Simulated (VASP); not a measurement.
# Na3Ca (Fm-3m) in VASP: notebook

The runs below take Na3Ca through single point, relaxation of cell and atoms, with LDA, PBEsol, r2SCAN.

All numbers are computed with VASP 6.6.1; they aren't measurements. Logs are shortened: lines on timing, memory, paths and dates and some standing lists are left out, and cuts for length are marked.

## Step 1: Starting point

It takes space group Fm-3m (No. 225, cubic). Conventional cell: a = 8.215 Å, b = 8.215 Å, c = 8.215 Å, α = 90.00°, β = 90.00°, γ = 90.00°. Around Na (site symmetry -43m) lie 4 Na at 3.56 Å and 4 Ca at 3.56 Å. Na (site symmetry m-3m) is surrounded by 8 Na at 3.56 Å. Around Ca (site symmetry m-3m) lie 8 Na at 3.56 Å.

The cell comes from a database or a generator and needn't be the stable form of this composition.

## Step 2: Single point, LDA

INCAR reads:

```
SYSTEM = Na3Ca
PREC     = Accurate       ! precision mode
ENCUT    = 520            ! plane-wave cutoff, eV
EDIFF    = 1E-6           ! SCF threshold, eV
ISMEAR   = -1             ! smearing method
SIGMA    = 0.05           ! smearing width, eV
LREAL    = .False.        ! projectors in reciprocal space
LASPH    = .True.         ! aspherical terms in the spheres
NELM     = 80             ! most SCF steps
ALGO     = Normal         ! electronic algorithm
ISIF     = 2              ! what is computed and relaxed
LWAVE    = .False.        ! write WAVECAR
LCHARG   = .False.        ! write CHGCAR
NBANDS   = 24             ! bands
```

KPOINTS reads:

```
regular mesh
0
Gamma
  5 5 5
  0 0 0
```

POSCAR reads:

```
Na3Ca
1.0
    5.8092241473      0.0000000000      0.0000000000
    2.9046120737      5.0309356879      0.0000000000
    2.9046120737      1.6769785626      4.7432116541
Na Ca
3 1
Direct
    0.2500000000      0.2500000000      0.2500000000
    0.7500000000      0.7500000000      0.7500000000
    0.5000000000      0.5000000000      0.5000000000
    0.0000000000      0.0000000000      0.0000000000
```

Potentials or basis: VASP PAW LDA potentials, release 64 (Na_pv, Ca_sv).

Started as:

```console
$ cat potpaw_LDA.64/Na_pv/POTCAR potpaw_LDA.64/Ca_sv/POTCAR > POTCAR
$ mpirun -np 1 vasp_std > vasp.out
```

OUTCAR:

```text
SYSTEM = Na3Ca
   PREC = Accurate
   ENCUT = 520
   EDIFF = 1E-6
   ISMEAR = -1
   LREAL = .False.
   LASPH = .True.
   NELM = 80
   ISIF = 2

 ion  position               nearest neighbor table
   1  0.250  0.250  0.250-
   2  0.750  0.750  0.750-
   3  0.500  0.500  0.500-
   4  0.000  0.000  0.000-

  LATTYP: Found a face centered cubic cell.
 ALAT       =     8.2154835761

  Lattice vectors:

 A1 = (   5.8092241473,   0.0000000000,   0.0000000000)
 A2 = (   2.9046120737,   5.0309356879,   0.0000000000)
 A3 = (   2.9046120737,   1.6769785626,   4.7432116541)

Analysis of symmetry for initial positions (statically):
=====================================================================
 Subroutine PRICEL returns:
 Original cell was already a primitive cell.

 Routine SETGRP: Setting up the symmetry group for a
 face centered cubic supercell.

 Subroutine GETGRP returns: Found 48 space group operations
[... 9 lines left out ...]

 Routine SETGRP: Setting up the symmetry group for a
 face centered cubic supercell.

 Subroutine GETGRP returns: Found 48 space group operations
[... 11 lines left out ...]
                                     Primitive cell

  volume of cell :     138.6243

  direct lattice vectors                    reciprocal lattice vectors
     5.809224147  0.000000000  0.000000000     0.172140027 -0.099385091 -0.070275872
     2.904612074  5.030935688  0.000000000     0.000000000  0.198770182 -0.070275872
     2.904612074  1.676978563  4.743211654     0.000000000  0.000000000  0.210827615

  length of vectors
     5.809224147  5.809224147  5.809224147     0.210827615  0.210827615  0.210827615

  position of ions in fractional coordinates (direct lattice)
     0.250000000  0.250000000  0.250000000
     0.750000000  0.750000000  0.750000000
     0.500000000  0.500000000  0.500000000
     0.000000000  0.000000000  0.000000000

  ion indices of the primitive-cell ions
   primitive index   ion index
                 1           1
                 2           2
                 3           3
                 4           4

----------------------------------------------------------------------------------------

 KPOINTS: regular mesh

Automatic generation of k-mesh.
 Grid dimensions read from file:
 generate k-points for:    5    5    5

 Generating k-lattice:

  Cartesian coordinates                     Fractional coordinates (reciprocal lattice)
     0.034428005 -0.019877018 -0.014055174     0.200000000  0.000000000  0.000000000
     0.000000000  0.039754036 -0.014055174     0.000000000  0.200000000  0.000000000
     0.000000000  0.000000000  0.042165523     0.000000000  0.000000000  0.200000000

  Length of vectors
     0.042165523  0.042165523  0.042165523

  Shift w.r.t. Gamma in fractional coordinates (k-lattice)
     0.000000000  0.000000000  0.000000000

 Subroutine IBZKPT returns following result:
 ===========================================

 Found     10 irreducible k-points:

 Following reciprocal coordinates:
            Coordinates               Weight
  0.000000  0.000000  0.000000      1.000000
  0.200000  0.000000 -0.000000      8.000000
  0.400000  0.000000 -0.000000      8.000000
  0.200000  0.200000  0.000000      6.000000
  0.400000  0.200000  0.000000     24.000000
 -0.400000  0.200000  0.000000     24.000000
 -0.200000  0.200000  0.000000     12.000000
  0.400000  0.400000  0.000000      6.000000
 -0.400000  0.400000  0.000000     12.000000
 -0.400000  0.400000  0.200000     24.000000
   k-points           NKPTS =     10   k-points in BZ     NKDIM =     10   number of bands    NBANDS=     24
   number of dos      NEDOS =    301   number of ions     NIONS =      4
   total plane-waves  NPLWV = 110592
   dimension x,y,z NGX =    48 NGY =   48 NGZ =   48
   dimension x,y,z NGXF=    96 NGYF=   96 NGZF=   96
   ions per type =               3   1
   NGX,Y,Z   is equivalent  to a cutoff of  13.74, 13.74, 13.74 a.u.
   NGXF,Y,Z  is equivalent  to a cutoff of  27.47, 27.47, 27.47 a.u.
 SYSTEM =  Na3Ca
   PREC   = accura    normal or accurate (medium, high low for compatibility)
   ISTART =      0    job   : 0-new  1-cont  2-samecut
   ICHARG =      2    charge: 1-file 2-atom 10-const
   ISPIN  =      1    spin polarized calculation?
   LNONCOLLINEAR =      F non collinear calculations
   LSORBIT =      F    spin-orbit coupling
   LASPH  =      T    aspherical Exc in radial PAW
   ENCUT  =  520.0 eV  38.22 Ry    6.18 a.u.  10.80 10.80 10.80*2*pi/ulx,y,z
   NELM   =     80;   NELMIN=  2; NELMDL= -5     # of ELM steps
   EDIFF  = 0.1E-05   stopping-criterion for ELM
   LREAL  =      F    real-space projection
   EDIFFG = 0.1E-04   stopping-criterion for IOM
   NSW    =      0    number of steps for IOM
   IBRION =     -1    ionic relax: 0-MD 1-quasi-New 2-CG
   NFREE  =      0    steps in history (QN), initial steepest desc. (CG)
   ISIF   =      2    stress and relaxation
   ISYM   =      2    0-nonsym 1-usesym 2-fastsym
   POTIM  = 0.5000    time-step for ionic-motion
   TEBEG  =    0.0;   TEEND  =   0.0 temperature during run
   PSTRESS=    0.0 pullay stress
   NELECT =      31.0000    total number of electrons
   NUPDOWN=      -1.0000    fix difference up-down
   EMIN   =  10.00;   EMAX   =-10.00  energy-range for DOS
   EFERMI =   0.00;   METHOD = LEGACY
   ISMEAR =    -1;   SIGMA  =   0.05  broadening in eV -4-tet -1-fermi 0-gaus
   EFERMI_NEDOS =   21; number of points for ismear=-14 and -15
   IALGO  =     38    algorithm
   IMIX   =      4    mixing-type and parameters
     AMIX     =   0.40;   BMIX     =  1.00
     AMIX_MAG =   1.60;   BMIX_MAG =  1.00
  volume/ion in A,a.u.               =      34.66       233.87
  Fermi-wavevector in a.u.,A,eV,Ry     =   0.993685  1.877793 13.434539  0.987411
  Thomas-Fermi vector in A             =   2.125584
   LORBIT       =      0    0 simple, 1 ext, 2 COOP (PROOUT), +10 PAW based schemes
   GGA     = CA    functional components
   LHFCALC =     F    Hartree Fock is set to
   AEXX    =    0.0000 exact exchange contribution
   IVDW    =     0    specifies the selected vdW correction
   LEPSILON=     F    determine dielectric tensor
   LRPA    =     F    only Hartree local field effects (RPA)
 non-spin polarized calculation
  energy-cutoff  :      520.00
  volume of cell :      138.62
 maximum number of plane-waves:      3759
 NGX is ok and might be reduce to    48
   NGX = 21   NGY = 21   NGZ = 21

 number of electron      31.0000000 magnetization

 Free energy of the ion-electron system (eV)
  ---------------------------------------------------
  ext. energy  EPLUGINS =         0.00000000
  ---------------------------------------------------
  free energy    TOTEN  =        -6.26569448 eV

  energy without entropy =       -6.24111246  energy(sigma->0) =       -6.25340347

 E-fermi :   0.9096     XC(G=0):  -7.4059

 val. band max:        0.9048245314   @ k =  -0.4000   0.2000   0.0000
 cond. band min:       0.9237630511   @ k =  -0.2000   0.2000   0.0000
 fundamental gap:      0.0189385197
 Fermi energy:         0.9096132674

 k-point     1 :       0.0000    0.0000    0.0000
  band No.  band energies     occupation
      1     -41.3114      2.00000
      2     -23.6409      2.00000
      3     -23.6409      2.00000
      4     -23.6409      2.00000
      5     -23.6296      2.00000
      6     -23.6296      2.00000
[... 16 lines left out ...]
     23       5.3178      0.00000
     24       5.7018      0.00000

 k-point     2 :       0.2000    0.0000   -0.0000
  band No.  band energies     occupation
      1     -41.3114      2.00000
      2     -23.6423      2.00000
      3     -23.6423      2.00000
      4     -23.6420      2.00000
      5     -23.6287      2.00000
      6     -23.6287      2.00000
[... 16 lines left out ...]
     23       4.9470      0.00000
     24       5.5140      0.00000

 k-point     3 :       0.4000    0.0000   -0.0000
  band No.  band energies     occupation
      1     -41.3113      2.00000
      2     -23.6440      2.00000
      3     -23.6440      2.00000
      4     -23.6416      2.00000
      5     -23.6277      2.00000
      6     -23.6277      2.00000
[... 16 lines left out ...]
     23       4.3127      0.00000
     24       5.4639      0.00000

 k-point     4 :       0.2000    0.2000    0.0000
  band No.  band energies     occupation
      1     -41.3114      2.00000
      2     -23.6441      2.00000
      3     -23.6441      2.00000
      4     -23.6397      2.00000
      5     -23.6276      2.00000
      6     -23.6276      2.00000
[... 16 lines left out ...]
     23       4.6642      0.00000
     24       5.2669      0.00000

 k-point     5 :       0.4000    0.2000    0.0000
  band No.  band energies     occupation
      1     -41.3113      2.00000
      2     -23.6461      2.00000
      3     -23.6454      2.00000
      4     -23.6402      2.00000
      5     -23.6263      2.00000
      6     -23.6260      2.00000
[... 16 lines left out ...]
     23       4.5303      0.00000
     24       5.5231      0.00000

 k-point     6 :      -0.4000    0.2000    0.0000
  band No.  band energies     occupation
      1     -41.3113      2.00000
      2     -23.6458      2.00000
      3     -23.6445      2.00000
      4     -23.6417      2.00000
      5     -23.6289      2.00000
      6     -23.6258      2.00000
[... 16 lines left out ...]
     23       4.5075      0.00000
     24       5.8357      0.00000

 k-point     7 :      -0.2000    0.2000    0.0000
  band No.  band energies     occupation
      1     -41.3113      2.00000
      2     -23.6437      2.00000
      3     -23.6436      2.00000
      4     -23.6432      2.00000
      5     -23.6272      2.00000
      6     -23.6261      2.00000
[... 16 lines left out ...]
     23       4.6544      0.00000
     24       5.4757      0.00000

 k-point     8 :       0.4000    0.4000    0.0000
  band No.  band energies     occupation
      1     -41.3113      2.00000
      2     -23.6486      2.00000
      3     -23.6486      2.00000
      4     -23.6356      2.00000
      5     -23.6277      2.00000
      6     -23.6236      2.00000
[... 16 lines left out ...]
     23       4.4447      0.00000
     24       5.2747      0.00000

 k-point     9 :      -0.4000    0.4000    0.0000
  band No.  band energies     occupation
      1     -41.3113      2.00000
      2     -23.6485      2.00000
      3     -23.6475      2.00000
      4     -23.6368      2.00000
      5     -23.6315      2.00000
      6     -23.6234      2.00000
[... 16 lines left out ...]
     23       4.5938      0.00000
     24       5.4420      0.00000

 k-point    10 :      -0.4000    0.4000    0.2000
  band No.  band energies     occupation
      1     -41.3113      2.00000
      2     -23.6479      2.00000
      3     -23.6445      2.00000
      4     -23.6409      2.00000
      5     -23.6304      2.00000
      6     -23.6235      2.00000
[... 16 lines left out ...]
     23       4.8623      0.00000
     24       5.5981      0.00000

------------------------ aborting loop because EDIFF is reached ----------------------------------------

  FORCE on cell =-STRESS in cart. coord.  units (eV):
  Direction    XX          YY          ZZ          XY          YZ          ZX
  --------------------------------------------------------------------------------------
  -------------------------------------------------------------------------------------
  Total       -0.0225371     -0.0225371     -0.0225371     -0.0000000      0.0000000     -0.0000000
  in kB       -0.2604770     -0.2604770     -0.2604770     -0.0000000      0.0000000     -0.0000000
  external PRESSURE =      -0.2604770 kB  Pullay stress =       0.0000000 kB

 VOLUME and BASIS-vectors are now :
 -----------------------------------------------------------------------------
  energy-cutoff  :      520.00
  volume of cell :      138.62
      direct lattice vectors                 reciprocal lattice vectors
     5.809224147  0.000000000  0.000000000     0.172140027 -0.099385091 -0.070275872
     2.904612074  5.030935688  0.000000000     0.000000000  0.198770182 -0.070275872
     2.904612074  1.676978563  4.743211654     0.000000000  0.000000000  0.210827615

 POSITION                                       TOTAL-FORCE (eV/Angst)
 -----------------------------------------------------------------------------------
      2.90461      1.67698      1.18580        -0.000000      0.000000     -0.000000
      8.71384      5.03094      3.55741         0.000000     -0.000000      0.000000
      5.80922      3.35396      2.37161        -0.000000     -0.000000      0.000000
      0.00000      0.00000      0.00000        -0.000000     -0.000000      0.000000
 -----------------------------------------------------------------------------------
    total drift:                                0.000000     -0.000000     -0.000000

  FREE ENERGIE OF THE ION-ELECTRON SYSTEM (eV)
  ---------------------------------------------------
  free  energy   TOTEN  =        -6.2656944800 eV

  energy  without entropy=       -6.2411124582  energy(sigma->0) =       -6.25340347
```

It took 58 s on 1 thread of Intel Xeon Platinum 8375C at 2.90GHz (Ice Lake), shared host; peak memory 0.25 GiB.

What came out:

| Item | Value |
| --- | --- |
| Free energy | -6.2657 eV |
| Pressure | 0.0 GPa |
| Band gap on the k mesh | none (metal or under the smearing width) |

## Step 3: Single point, PBEsol

This run uses another cell than the first one, of 37.39 Å³/atom, 1.079 times its volume.

INCAR reads:

```
SYSTEM = Na3Ca
PREC = Accurate ; ENCUT = 520
EDIFF = 1E-7 ; ISMEAR = -1
SIGMA = 0.05 ; LREAL = .False.
LASPH = .True. ; NELM = 60
ALGO = Normal ; ISIF = 2
LWAVE = .False. ; LCHARG = .True.
GGA = PS ; LELF = .True.
LVHAR = .True. ; NBANDS = 24
```

KPOINTS reads:

```
Automatic mesh
0
Gamma
  5 5 5
  0 0 0
```

POSCAR reads:

```
Na3Ca
1.0
    5.9579468080      0.0000000000      0.0000000000
    2.9789734040      5.1597332901      0.0000000000
    2.9789734040      1.7199110967      4.8646431981
Na Ca
3 1
Direct
    0.2500000000      0.2500000000      0.2500000000
    0.7500000000      0.7500000000      0.7500000000
    0.5000000000      0.5000000000      0.5000000000
    0.0000000000      0.0000000000      0.0000000000
```

Potentials or basis: VASP PAW PBE potentials, release 64 (Na_pv, Ca_sv).

Started as:

```console
$ cat potpaw_PBE.64/Na_pv/POTCAR potpaw_PBE.64/Ca_sv/POTCAR > POTCAR
$ mpirun -np 1 vasp_std > vasp.out
```

Run time: 69 s. Hardware: 1 thread of Intel Xeon Platinum 8375C at 2.90GHz (Ice Lake), shared host; peak memory 0.31 GiB.

The run converged. Its results:

```yaml
Free_energy: -6.0289 eV
Pressure: 0.0 GPa
Band_gap_on_the_k_mesh: none (metal or under the smearing width)
```

Levels at points of the mesh, in eV from the Fermi level:
```csv
k point,band 13,band 14,band 15,band 16,band 17,band 18
"(0.00, 0.00, 0.00)",-23.71,-3.55,0.93,0.93,0.93,1.54
```

Caveat: the PAW data sets were made with another functional, which shifts forces and pressure a little.

## Step 4: Single point, r2SCAN

This run uses another cell than the first one, of 38.97 Å³/atom, 1.125 times its volume.

POSCAR reads:

```
Na3Ca
1.0
    6.0410255797      0.0000000000      0.0000000000
    3.0205127898      5.2316816169      0.0000000000
    3.0205127898      1.7438938723      4.9324767311
Na Ca
3 1
Direct
    0.2500000000      0.2500000000      0.2500000000
    0.7500000000      0.7500000000      0.7500000000
    0.5000000000      0.5000000000      0.5000000000
    0.0000000000      0.0000000000      0.0000000000
```

INCAR.step1 reads:

```
PREC = Accurate
ENCUT = 520
ISMEAR = -1
SIGMA = 0.05
LREAL = False
LASPH = True
NELM = 100
NBANDS = 24
GGA = PE
ALGO = Normal
EDIFF = 1E-4
LWAVE = True
LCHARG = False
```

INCAR.step2 reads:

```
PREC = Accurate
ENCUT = 520
EDIFF = 1E-6
ISMEAR = -1
SIGMA = 0.05
LREAL = False
LASPH = True
NELM = 100
ALGO = Normal
ISIF = 2
LWAVE = False
LCHARG = True
METAGGA = R2SCAN
LMIXTAU = True
LELF = True
LVHAR = True
NBANDS = 24
ISTART = 1
```

KPOINTS reads:

```
regular mesh
0
Gamma
  5 5 5
```

Started as:

```console
$ cat potpaw_PBE.64/Na_pv/POTCAR potpaw_PBE.64/Ca_sv/POTCAR > POTCAR
$ cp INCAR.step1 INCAR
$ mpirun -np 1 vasp_std > vasp.out
$ cp INCAR.step2 INCAR
$ mpirun -np 1 vasp_std > vasp.out
```

Wall time 4.6 min (1 thread of Intel Xeon Platinum 8375C at 2.90GHz (Ice Lake), shared host); peak memory 0.36 GiB.

The run converged. Its results:

| Quantity | Value |
| --- | --- |
| Free energy | -17.4022 eV |
| Pressure | 0.0 GPa |
| Band gap on the k mesh | none (metal or under the smearing width) |

Levels at points of the mesh, in eV from the Fermi level:
```csv
k point,band 11,band 12,band 13,band 14,band 15,band 16,band 17,band 18,band 19,band 20
"(0.00, 0.00, 0.00)",-24.84,-24.84,-24.84,-3.70,1.05,1.05,1.05,1.74,1.74,2.53
```

Caveat: the PAW data sets were made with another functional, which shifts forces and pressure a little.

[end of part 1 of 2]
